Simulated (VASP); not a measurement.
# Mg24H47 (a cell with a defect) in VASP: further runs, part 2 of 2

VASP 6.6.1. Earlier steps stand in the parts before.

**3. Single point, HSE06, collinear spin**

POSCAR reads:

```
Mg24H47
1.0
    8.9543703100      0.0000000000      0.0000000000
    0.0000000000      8.9543703100      0.0000000000
    0.0000000000      0.0000000000      9.0232221000
Mg H
24 47
Direct
    0.2488398183      0.2493881297      0.1665783598
   -0.0001551970     -0.0005878437      0.0000426533
    0.2491916346      0.2511309849      0.5000412609
   -0.0001446721     -0.0005786033      0.3335421181
    0.2488384958      0.2494142803      0.8334989054
   -0.0001586710     -0.0005782567      0.6665338520
    0.2499414753      0.7493624544      0.1667430402
   -0.0009450326      0.5001321111      0.0000637383
    0.2502738944      0.7490206790      0.5000595259
   -0.0009573439      0.4997947463      0.3333356602
    0.2499154747      0.7493510553      0.8333749147
   -0.0009758513      0.4998350480      0.6667778878
    0.7500265176      0.2492512344      0.1665356195
    0.4991454204      0.0002157171      0.0000570293
    0.7497309172      0.2495619441      0.5000754461
    0.4994610738      0.0002437794      0.3333423965
    0.7500238190      0.2492625350      0.8336158592
    0.4994475486      0.0002599929      0.6667765310
    0.7498370171      0.7504207905      0.1665837298
    0.4997717376      0.4994941639      0.0000850277
    0.7481528249      0.7500839051      0.5000430432
    0.4996489050      0.4996233992      0.3317012985
    0.7498497326      0.7504439780      0.8335102607
    0.4996728042      0.4996160963      0.6684673239
    0.3475428816      0.3464058281      0.0000505397
    0.4015240006      0.0975586530      0.1669613244
    0.1515223195      0.1519283345      0.0000290694
    0.0968064026      0.4021975431      0.1666385822
    0.3459746895      0.3485429622      0.3329294649
    0.4013725170      0.0980303882      0.5000501937
    0.1512944868      0.1524368876      0.3337223394
    0.0950043462      0.4011323747      0.5000676422
    0.3460139040      0.3485206337      0.6671634302
    0.4015345438      0.0975901846      0.8331478531
    0.1513271965      0.1523999589      0.6663594160
    0.0967998115      0.4022112844      0.8334614095
    0.3466184672      0.8482238833      0.0000485516
    0.4020517459      0.5973909622      0.1657995242
    0.1511365560      0.6525753872      0.0000714693
    0.0974463517      0.9017558192      0.1669904934
    0.3480204112      0.8467043410      0.3337605072
    0.1527101500      0.6511337575      0.3337534017
    0.0977584979      0.9013964181      0.5000415189
    0.3479638393      0.8467517942      0.6663685380
    0.4020134152      0.5973545377      0.8343475989
    0.1527121316      0.6511361940      0.6663501456
    0.0973812602      0.9017076907      0.8330950778
    0.8470364118      0.3474275922      0.0000734516
    0.9022237809      0.0972091289      0.1666097252
    0.6519357076      0.1521419303      0.0000783843
    0.5974057347      0.4017826483      0.1666483816
    0.8465159622      0.3476901923      0.3331722989
    0.9019241514      0.0975329076      0.5000414709
    0.6516977025      0.1526352953      0.3331718426
    0.5953243863      0.4038374561      0.5000774129
    0.8465042033      0.3477258101      0.6669816918
    0.9021858223      0.0971858774      0.8334903226
    0.6516967884      0.1526612348      0.6669723772
    0.5974164890      0.4017958839      0.8335311470
    0.8471736113      0.8479002016      0.0000575652
    0.9017507815      0.5977956599      0.1669725518
    0.6529433069      0.6516375648      0.0000354551
    0.5969427085      0.9023465452      0.1666449210
    0.8467268796      0.8480965584      0.3337100286
    0.9013793162      0.5980166857      0.5000445522
    0.6508531904      0.6531769487      0.3329504018
    0.5979982966      0.9041426800      0.5000699959
    0.8466866238      0.8481337865      0.6663557270
    0.9018260833      0.5978914995      0.8331570350
    0.6508818457      0.6531549246      0.6671655134
    0.5969487088      0.9023642239      0.8334513661
```

INCAR.step1 reads:

```
SYSTEM = Mg24H47
ALGO     = Normal         ! electronic algorithm
EDIFF    = 1E-5           ! SCF threshold, eV
ENCUT    = 520            ! plane-wave cutoff, eV
GGA      = PE             ! functional
ISIF     = 2              ! what is computed and relaxed
ISMEAR   = -1             ! smearing method
ISPIN    = 2              ! spin polarisation
LASPH    = .True.         ! aspherical terms in the spheres
LCHARG   = .False.        ! write CHGCAR
LORBIT   = 11             ! projections on sites
LREAL    = Auto         
LUSENCCL = .False.      
LWAVE    = .True.         ! write WAVECAR
MAGMOM   = 0 0 0 0 0 0 0 0 0.02 0 0 0 0 0 0 0 0 0 0 0 0 0.02 0 0.02 0 0 0 0 0.01 0.01 0 0 0.01 0 0 0 0 0 0 0 0.01 0.01 0 0.01 0 0.01 0 0 0 0 0 0 0 0 0.02 0 0 0 0 0 0 0 0 0 0.01 0.01 0 0 0 0.01 0 ! initial moments
NBANDS   = 92             ! bands
NELM     = 150            ! most SCF steps
NUPDOWN  = 1.0            ! fixed moment
PREC     = Accurate       ! precision mode
SIGMA    = 0.01           ! smearing width, eV
```

INCAR.step2 reads:

```
SYSTEM = Mg24H47
ALGO     = Normal         ! electronic algorithm
EDIFF    = 1E-6           ! SCF threshold, eV
ENCUT    = 520            ! plane-wave cutoff, eV
GGA      = PE             ! functional
HFSCREEN = 0.2079         ! screening, 1/A
ISIF     = 2              ! what is computed and relaxed
ISMEAR   = -1             ! smearing method
ISPIN    = 2              ! spin polarisation
ISTART   = 1            
LASPH    = .True.         ! aspherical terms in the spheres
LCHARG   = .False.        ! write CHGCAR
LHFCALC  = .True.         ! exact exchange
LORBIT   = 11             ! projections on sites
LREAL    = Auto         
LUSENCCL = .False.      
LWAVE    = .False.        ! write WAVECAR
MAGMOM   = 0 0 0 0 0 0 0 0 0.02 0 0 0 0 0 0 0 0 0 0 0 0 0.02 0 0.02 0 0 0 0 0.01 0.01 0 0 0.01 0 0 0 0 0 0 0 0.01 0.01 0 0.01 0 0.01 0 0 0 0 0 0 0 0 0.02 0 0 0 0 0 0 0 0 0 0.01 0.01 0 0 0 0.01 0 ! initial moments
NBANDS   = 92             ! bands
NELM     = 150            ! most SCF steps
NUPDOWN  = 1.0            ! fixed moment
PREC     = Accurate       ! precision mode
PRECFOCK = Fast         
SIGMA    = 0.01           ! smearing width, eV
```

KPOINTS reads:

```
k-points
0
Gamma
  1 1 1
  0 0 0
```

Potentials or basis: VASP PAW PBE potentials, release 64 (Mg, H).

The run is started by

```bash
cat potpaw_PBE.64/Mg/POTCAR potpaw_PBE.64/H/POTCAR > POTCAR
cp INCAR.step1 INCAR
mpirun -np 1 vasp_gam > vasp.out
cp INCAR.step2 INCAR
mpirun -np 1 vasp_gam > vasp.out
```

OUTCAR:

```text
SYSTEM = Mg24H47
   EDIFF = 1E-6
   ENCUT = 520
   GGA = PE
   HFSCREEN = 0.2079
   ISIF = 2
   ISMEAR = -1
   ISPIN = 2
   ISTART = 1
   LASPH = .True.
   LHFCALC = .True.
   LORBIT = 11
   LREAL = Auto
   NELM = 150
   NUPDOWN = 1.0
   PREC = Accurate
   PRECFOCK = Fast

 ion  position               nearest neighbor table
   1  0.249  0.249  0.167-  26 1.93  28 1.93  27 1.94  31 1.95  25 1.95  29 1.95   5 3.01   3 3.01
                             2 3.50   4 3.50  14 3.50  16 3.50  22 3.50  10 3.51   8 3.51  20 3.51
   2  1.000  0.999  0.000-  60 1.93  27 1.93  57 1.95  49 1.95  47 1.95  40 1.95   4 3.01   6 3.01
                            23 3.50   1 3.50   5 3.50  19 3.50  17 3.50  13 3.50  11 3.51   7 3.51
   3  0.249  0.251  0.500-  32 1.93  30 1.93  29 1.95  33 1.95  31 1.95  35 1.95   5 3.01   1 3.01
                            10 3.50  12 3.50  22 3.51  24 3.51   4 3.51   6 3.51  18 3.51  16 3.51
   4  1.000  0.999  0.334-  64 1.93  31 1.93  40 1.95  43 1.95  53 1.95  49 1.95   6 3.00   2 3.01
                             1 3.50  19 3.50  13 3.50  15 3.51   7 3.51   9 3.51  21 3.51   3 3.51
   5  0.249  0.249  0.833-  34 1.93  36 1.93  27 1.94  35 1.95  25 1.95  33 1.95   1 3.01   3 3.01
                             2 3.50   6 3.50  14 3.50  18 3.50  24 3.50  12 3.51   8 3.51  20 3.51
   6  1.000  0.999  0.667-  68 1.93  35 1.93  47 1.95  43 1.95  53 1.95  57 1.95   4 3.00   2 3.01
[... 557 lines left out ...]
     8.954370310  0.000000000  0.000000000     0.111677311  0.000000000  0.000000000
     0.000000000  8.954370310  0.000000000     0.000000000  0.111677311  0.000000000
     0.000000000  0.000000000  9.023222100     0.000000000  0.000000000  0.110825156

 POSITION                                       TOTAL-FORCE (eV/Angst)
 -----------------------------------------------------------------------------------
      2.22820      2.23311      1.50307         0.000252      0.005569      0.003608
      8.95298      8.94911      0.00038         0.002074     -0.002459      0.000210
      2.23135      2.24872      4.51198         0.001987      0.005613      0.000222
      8.95307      8.94919      3.00962        -0.000721      0.001592      0.002634
      2.22819      2.23335      7.52085         0.000392      0.005022     -0.003319
      8.95295      8.94919      6.01428        -0.000340      0.001682     -0.001981
[... 63 lines left out ...]
      5.82824      5.84859      6.01998         0.006217      0.004411      0.000619
      5.34530      8.08010      7.52042        -0.004514      0.006575      0.002497
 -----------------------------------------------------------------------------------
    total drift:                               -0.025232     -0.003889     -0.002788

  FREE ENERGIE OF THE ION-ELECTRON SYSTEM (eV)
  ---------------------------------------------------
  free  energy   TOTEN  =      -234.1264664042 eV

  energy  without entropy=     -234.1264664042  energy(sigma->0) =     -234.12646640

 total charge

# of ion       s       p       d       tot
------------------------------------------
    1        0.146   0.155   0.041   0.342
    2        0.146   0.155   0.041   0.342
    3        0.145   0.154   0.041   0.340
    4        0.146   0.154   0.041   0.341
    5        0.146   0.155   0.041   0.342
    6        0.146   0.154   0.041   0.341
[... 63 lines left out ...]
   70        0.576   0.002   0.000   0.578
   71        0.578   0.002   0.000   0.580
--------------------------------------------------
tot         30.691   3.773   0.973  35.437

 magnetization (x)

# of ion       s       p       d       tot
------------------------------------------
    1        0.001   0.001   0.000   0.002
    2        0.000   0.001   0.000   0.001
    3       -0.000  -0.000   0.000   0.000
    4        0.001  -0.000   0.000   0.001
    5        0.001   0.001   0.000   0.002
    6        0.001  -0.000   0.000   0.001
[... 63 lines left out ...]
   70        0.004   0.000   0.000   0.004
   71       -0.000   0.000   0.000  -0.000
--------------------------------------------------
tot          0.118   0.066   0.014   0.199
```

Run time: 7 min. Hardware: 1 × NVIDIA H100 80GB with 1 thread of AMD EPYC 7R13 (Zen 3), shared host; peak memory 1.6 GiB.

What came out:

```
Free energy                                           : -234.1265 eV
Pressure                                              : 0.0 GPa
Largest force                                         : 0.016 eV/Å
Net moment                                            : 1.00 μB per cell
Site moments                                          : Mg +0.00, +0.03, +0.01 (each value once); H +0.00, -0.00, +0.01 (each value once) μB
Valence electrons inside the program's atomic spheres : Mg 0.34; H 0.58, 0.57 (each value once)
```

Forces on the atoms (eV/Å):
```
Mg   0.000  0.006  0.004
Mg   0.002 -0.002  0.000
Mg   0.002  0.006  0.000
Mg  -0.001  0.002  0.003
Mg   0.000  0.005 -0.003
Mg   0.000  0.002 -0.002
Mg   0.002 -0.002  0.003
Mg   0.003  0.000  0.000
Mg  -0.011  0.011  0.000
Mg   0.005  0.000  0.004
Mg   0.003 -0.002 -0.004
Mg   0.005 -0.001 -0.004
Mg  -0.003  0.003  0.005
Mg   0.000 -0.004  0.000
Mg   0.001 -0.001  0.000
Mg   0.002 -0.004  0.004
Mg  -0.003  0.003 -0.006
Mg   0.002 -0.004 -0.004
Mg  -0.004  0.000  0.004
Mg   0.001 -0.001  0.000
Mg  -0.006 -0.001  0.000
Mg   0.008 -0.007 -0.012
Mg  -0.004  0.000 -0.004
Mg   0.007 -0.008  0.012
H   -0.006 -0.003  0.000
H    0.005 -0.005 -0.003
H    0.003  0.003  0.000
H   -0.006  0.004 -0.002
H   -0.004 -0.007 -0.001
H    0.005 -0.004  0.000
H    0.006  0.003 -0.003
H   -0.003  0.007  0.000
H   -0.004 -0.007  0.001
H    0.005 -0.006  0.003
H    0.006  0.004  0.004
H   -0.006  0.004  0.002
H   -0.005 -0.007  0.000
H    0.004 -0.005 -0.005
H    0.007  0.004  0.000
H   -0.005  0.005 -0.001
H   -0.005 -0.005 -0.002
H    0.004  0.005 -0.002
H   -0.008  0.008  0.000
H   -0.004 -0.005  0.002
H    0.004 -0.005  0.004
H    0.004  0.005  0.002
H   -0.005  0.005  0.001
H   -0.004 -0.005  0.000
H    0.003 -0.004  0.000
H    0.005  0.004  0.000
H   -0.005  0.005 -0.003
H   -0.006 -0.005  0.002
H    0.005 -0.006  0.000
H    0.004  0.006  0.002
H   -0.009  0.009  0.000
H   -0.006 -0.005 -0.002
H    0.004 -0.004 -0.001
H    0.004  0.006 -0.002
H   -0.005  0.005  0.002
H   -0.003 -0.004  0.000
H    0.006 -0.005 -0.003
H    0.003  0.007  0.000
H   -0.004  0.007 -0.002
H   -0.003 -0.007 -0.003
H    0.003 -0.005  0.000
H    0.006  0.004 -0.001
H   -0.006  0.003  0.000
H   -0.003 -0.007  0.004
H    0.005 -0.006  0.003
H    0.006  0.004  0.001
H   -0.005  0.007  0.002
```

Caveat: the k points lie up to 0.70 Å⁻¹ apart; the PAW data sets were made with another functional, which shifts forces and pressure a little; the total moment is fixed, so each spin has its own Fermi level and the state may be an excited one.
